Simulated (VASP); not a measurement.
# NbRu (Cmmm) in VASP: single point with PBEsol

Aim: the single point of NbRu with PBEsol.

All numbers are computed with VASP 6.6.1; they aren't measurements. Logs are shortened: lines on timing, memory, paths and dates and some standing lists are left out, and cuts for length are marked.

### Step 1. The cell of the first run

The structure is orthorhombic, space group Cmmm (No. 65). The conventional cell has a = 4.110 Å, b = 4.375 Å, c = 3.380 Å, α = 90.00°, β = 90.00°, γ = 90.00°. Nb (site symmetry mmm) has 8 Ru at 2.66 to 2.76 Å and 6 Nb at 3.00 to 3.38 Å within 3.5 Å. Ru (site symmetry mmm) has 8 Nb at 2.66 to 2.76 Å and 6 Ru at 3.00 to 3.38 Å within 3.5 Å.

### Step 2. Single point, PBEsol (strain +0.0625 x Voigt [0, 0, 0, 0, 0, 1])

The input, INCAR:

```
PREC     = Accurate       # precision mode
ENCUT    = 520            # plane-wave cutoff, eV
EDIFF    = 1E-6           # SCF threshold, eV
ISMEAR   = 0              # smearing method
SIGMA    = 0.15           # smearing width, eV
LREAL    = False          # projectors in reciprocal space
LASPH    = True           # aspherical terms in the spheres
NELM     = 60             # most SCF steps
ALGO     = Fast           # electronic algorithm
ISIF     = 2              # what is computed and relaxed
LWAVE    = False          # write WAVECAR
LCHARG   = False          # write CHGCAR
GGA      = PS             # functional
NBANDS   = 20             # bands
```

The input, KPOINTS:

```
regular mesh
0
Gamma
  16 16 14
```

The input, POSCAR:

```
NbRu
1.0
    3.0000000000      0.0937500000      0.0000000000
    0.0937500000      3.0000000000      0.0000000000
    0.0000000000      0.0000000000      3.3800000000
Nb Ru
1 1
Direct
    0.0000000000      0.0000000000      0.0000000000
    0.5000000000      0.5000000000      0.5000000000
```

Potentials or basis: VASP PAW PBE potentials, release 64 (Nb_sv, Ru_pv).

The run is started by

```
$ cat potpaw_PBE.64/Nb_sv/POTCAR potpaw_PBE.64/Ru_pv/POTCAR > POTCAR
$ mpirun -np 1 vasp_std > vasp.out
```

OUTCAR:

```text
PREC = Accurate
   ENCUT = 520
   EDIFF = 1E-6
   ISMEAR = 0
   LREAL = False
   LASPH = True
   NELM = 60
   ISIF = 2
   GGA = PS

 ion  position               nearest neighbor table
   1  0.000  0.000  0.000-   2 2.66   2 2.66   2 2.66   2 2.66   2 2.76   2 2.76   2 2.76   2 2.76

   2  0.500  0.500  0.500-   1 2.66   1 2.66   1 2.66   1 2.66   1 2.76   1 2.76   1 2.76   1 2.76

  LATTYP: Found a base centered orthorhombic cell.
 ALAT       =     4.1100581656
 B/A-ratio  =     1.0645161290
 C/A-ratio  =     0.8223727898

  Lattice vectors:

 A1 = (  -0.0937500000,  -3.0000000000,   0.0000000000)
 A2 = (   3.0000000000,   0.0937500000,   0.0000000000)
 A3 = (   0.0000000000,   0.0000000000,   3.3800000000)

Analysis of symmetry for initial positions (statically):
=====================================================================
 Subroutine PRICEL returns:
 Original cell was already a primitive cell.

 Routine SETGRP: Setting up the symmetry group for a
 base centered orthorhombic supercell.

 Subroutine GETGRP returns: Found  8 space group operations
 (whereof  8 operations were pure point group operations)
 out of a pool of  8 trial point group operations.

The static configuration has the point symmetry D_2h.

Analysis of symmetry for dynamics (positions and initial velocities):
=====================================================================
 Subroutine PRICEL returns:
 Original cell was already a primitive cell.

 Routine SETGRP: Setting up the symmetry group for a
 base centered orthorhombic supercell.

 Subroutine GETGRP returns: Found  8 space group operations
 (whereof  8 operations were pure point group operations)
 out of a pool of  8 trial point group operations.

The dynamic configuration has the point symmetry D_2h.

 Subroutine INISYM returns: Found  8 space group operations
 (whereof  8 operations are pure point group operations),
 and found     1 'primitive' translations

----------------------------------------------------------------------------------------

                                     Primitive cell

  volume of cell :      30.3903

  direct lattice vectors                    reciprocal lattice vectors
     3.000000000  0.093750000  0.000000000     0.333659172 -0.010426849  0.000000000
[... 81 lines left out ...]
   LNONCOLLINEAR =      F non collinear calculations
   LSORBIT =      F    spin-orbit coupling
   LASPH  =      T    aspherical Exc in radial PAW
   ENCUT  =  520.0 eV  38.22 Ry    6.18 a.u.   5.58  5.58  6.28*2*pi/ulx,y,z
   NELM   =     60;   NELMIN=  2; NELMDL= -5     # of ELM steps
   EDIFF  = 0.1E-05   stopping-criterion for ELM
   LREAL  =      F    real-space projection
   EDIFFG = 0.1E-04   stopping-criterion for IOM
   NSW    =      0    number of steps for IOM
   IBRION =     -1    ionic relax: 0-MD 1-quasi-New 2-CG
   NFREE  =      0    steps in history (QN), initial steepest desc. (CG)
   ISIF   =      2    stress and relaxation
   ISYM   =      2    0-nonsym 1-usesym 2-fastsym
   POTIM  = 0.5000    time-step for ionic-motion
   TEBEG  =    0.0;   TEEND  =   0.0 temperature during run
   PSTRESS=    0.0 pullay stress
   NELECT =      27.0000    total number of electrons
   NUPDOWN=      -1.0000    fix difference up-down
   EMIN   =  10.00;   EMAX   =-10.00  energy-range for DOS
   EFERMI =   0.00;   METHOD = LEGACY
   ISMEAR =     0;   SIGMA  =   0.15  broadening in eV -4-tet -1-fermi 0-gaus
   EFERMI_NEDOS =   21; number of points for ismear=-14 and -15
   IALGO  =     68    algorithm
   IMIX   =      4    mixing-type and parameters
     AMIX     =   0.40;   BMIX     =  1.00
     AMIX_MAG =   1.60;   BMIX_MAG =  1.00
  volume/ion in A,a.u.               =      15.20       102.54
  Fermi-wavevector in a.u.,A,eV,Ry     =   1.573806  2.974062 33.699787  2.476864
  Thomas-Fermi vector in A             =   2.675035
   LORBIT       =      0    0 simple, 1 ext, 2 COOP (PROOUT), +10 PAW based schemes
   GGA     = PS    functional components
   LHFCALC =     F    Hartree Fock is set to
   AEXX    =    0.0000 exact exchange contribution
   IVDW    =     0    specifies the selected vdW correction
   LEPSILON=     F    determine dielectric tensor
   LRPA    =     F    only Hartree local field effects (RPA)
 non-spin polarized calculation
 RMM-DIIS sequential band-by-band and
 Gauss-broadening in eV      SIGMA  =   0.15
  energy-cutoff  :      520.00
  volume of cell :       30.39
 maximum number of plane-waves:       841
   NGX = 11   NGY = 11   NGZ = 13

 number of electron      27.0000001 magnetization

 Free energy of the ion-electron system (eV)
  ---------------------------------------------------
  ext. energy  EPLUGINS =         0.00000000
  ---------------------------------------------------
  free energy    TOTEN  =       -21.45563929 eV

  energy without entropy =      -21.42940849  energy(sigma->0) =      -21.44252389

 E-fermi :  12.8992     XC(G=0): -13.5705

 val. band max:       12.8957303887   @ k =   0.4375   0.1250   0.2857
 cond. band min:      12.9008680747   @ k =   0.1875   0.1875   0.5000
 fundamental gap:      0.0051376860
 Fermi energy:        12.8992074181

 k-point     1 :       0.0000    0.0000    0.0000
  band No.  band energies     occupation
      1     -42.3132      2.00000
      2     -29.9434      2.00000
      3     -29.8831      2.00000
      4     -29.8262      2.00000
      5     -18.2921      2.00000
      6     -18.1140      2.00000
[... 541 lines left out ...]
     19      20.9045      0.00000
     20      22.5456      0.00000

 [... further k-points ...]

------------------------ aborting loop because EDIFF is reached ----------------------------------------

  FORCE on cell =-STRESS in cart. coord.  units (eV):
  Direction    XX          YY          ZZ          XY          YZ          ZX
  --------------------------------------------------------------------------------------
  -------------------------------------------------------------------------------------
  Total        0.9585195      0.9585195      0.9406616     -0.7354011      0.0000000      0.0000000
  in kB       50.5331798     50.5331798     49.5917112    -38.7703729      0.0000000      0.0000000
  external PRESSURE =      50.2193570 kB  Pullay stress =       0.0000000 kB

 VOLUME and BASIS-vectors are now :
 -----------------------------------------------------------------------------
  energy-cutoff  :      520.00
  volume of cell :       30.39
      direct lattice vectors                 reciprocal lattice vectors
     3.000000000  0.093750000  0.000000000     0.333659172 -0.010426849  0.000000000
     0.093750000  3.000000000  0.000000000    -0.010426849  0.333659172  0.000000000
     0.000000000  0.000000000  3.380000000     0.000000000  0.000000000  0.295857988

 POSITION                                       TOTAL-FORCE (eV/Angst)
 -----------------------------------------------------------------------------------
      0.00000      0.00000      0.00000        -0.000000      0.000000      0.000000
      1.54688      1.54688      1.69000         0.000000      0.000000      0.000000
 -----------------------------------------------------------------------------------
    total drift:                                0.000000      0.000000     -0.000000

  FREE ENERGIE OF THE ION-ELECTRON SYSTEM (eV)
  ---------------------------------------------------
  free  energy   TOTEN  =       -21.4556392856 eV

  energy  without entropy=      -21.4294084875  energy(sigma->0) =      -21.44252389
```

It took 9.3 min on 1 thread of Intel Xeon 8259CL, shared host; peak memory 0.44 GiB.

Results:

| Quantity | Value |
| --- | --- |
| Free energy | -21.4556 eV |
| Pressure | 5.0 GPa |
| Band gap on the k mesh | zero (an odd number of electrons rules out a gap without spin polarisation) |

Stress tensor (GPa, compression positive):
```
 5.05 -3.88  0.00
-3.88  5.05  0.00
 0.00  0.00  4.96
```

Caveat: the cell differs from its parent crystal (strain +0.0625 x Voigt [0, 0, 0, 0, 0, 1]); the cell stands under pressure; the PAW data sets were made with another functional, which shifts forces and pressure a little.
